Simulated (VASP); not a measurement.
LiHg, 8 atoms in the cell. The cell holds a slab with vacuum, 8 atoms: a = 3.287 Å, b = 3.287 Å, c = 26.505 Å, α = 90.00°, β = 90.00°, γ = 90.00°. 

* Program: VASP 6.6.1
* Task: relaxation of the atoms
* Functional: PBE
* Potentials or basis: VASP PAW PBE potentials, release 64 (Hg, Li_sv)
* Cutoff: 520 eV
* k mesh: 6 × 6 × 1
* Occupations: fermi-dirac, width 0.05 eV
* Spin: no spin polarisation
* Dipole correction: yes
* Atoms held fixed (from 0): [0, 4, 1, 5]
* Further INCAR settings: ALGO = Normal; EDIFF = 1e-06; IBRION = 2; EDIFFG = -0.02; NSW = 40

Potentials or basis: VASP PAW PBE potentials, release 64 (Hg, Li_sv).

Command:

```bash
$ cat potpaw_PBE.64/Hg/POTCAR potpaw_PBE.64/Li_sv/POTCAR > POTCAR
$ mpirun -np 1 vasp_std > vasp.out
```

Hardware: 1 thread of Intel(R) Xeon(R) Platinum 8375C CPU @ 2.90GHz (Ice Lake) (shared host).

Q: How long does it take, and how much memory?

A: It took 14 min on 1 thread of Intel(R) Xeon(R) Platinum 8375C CPU @ 2.90GHz (Ice Lake), with other jobs on the host, peak memory 0.39 GiB. Counts: scf iterations 135, k points 10, ion steps 13.
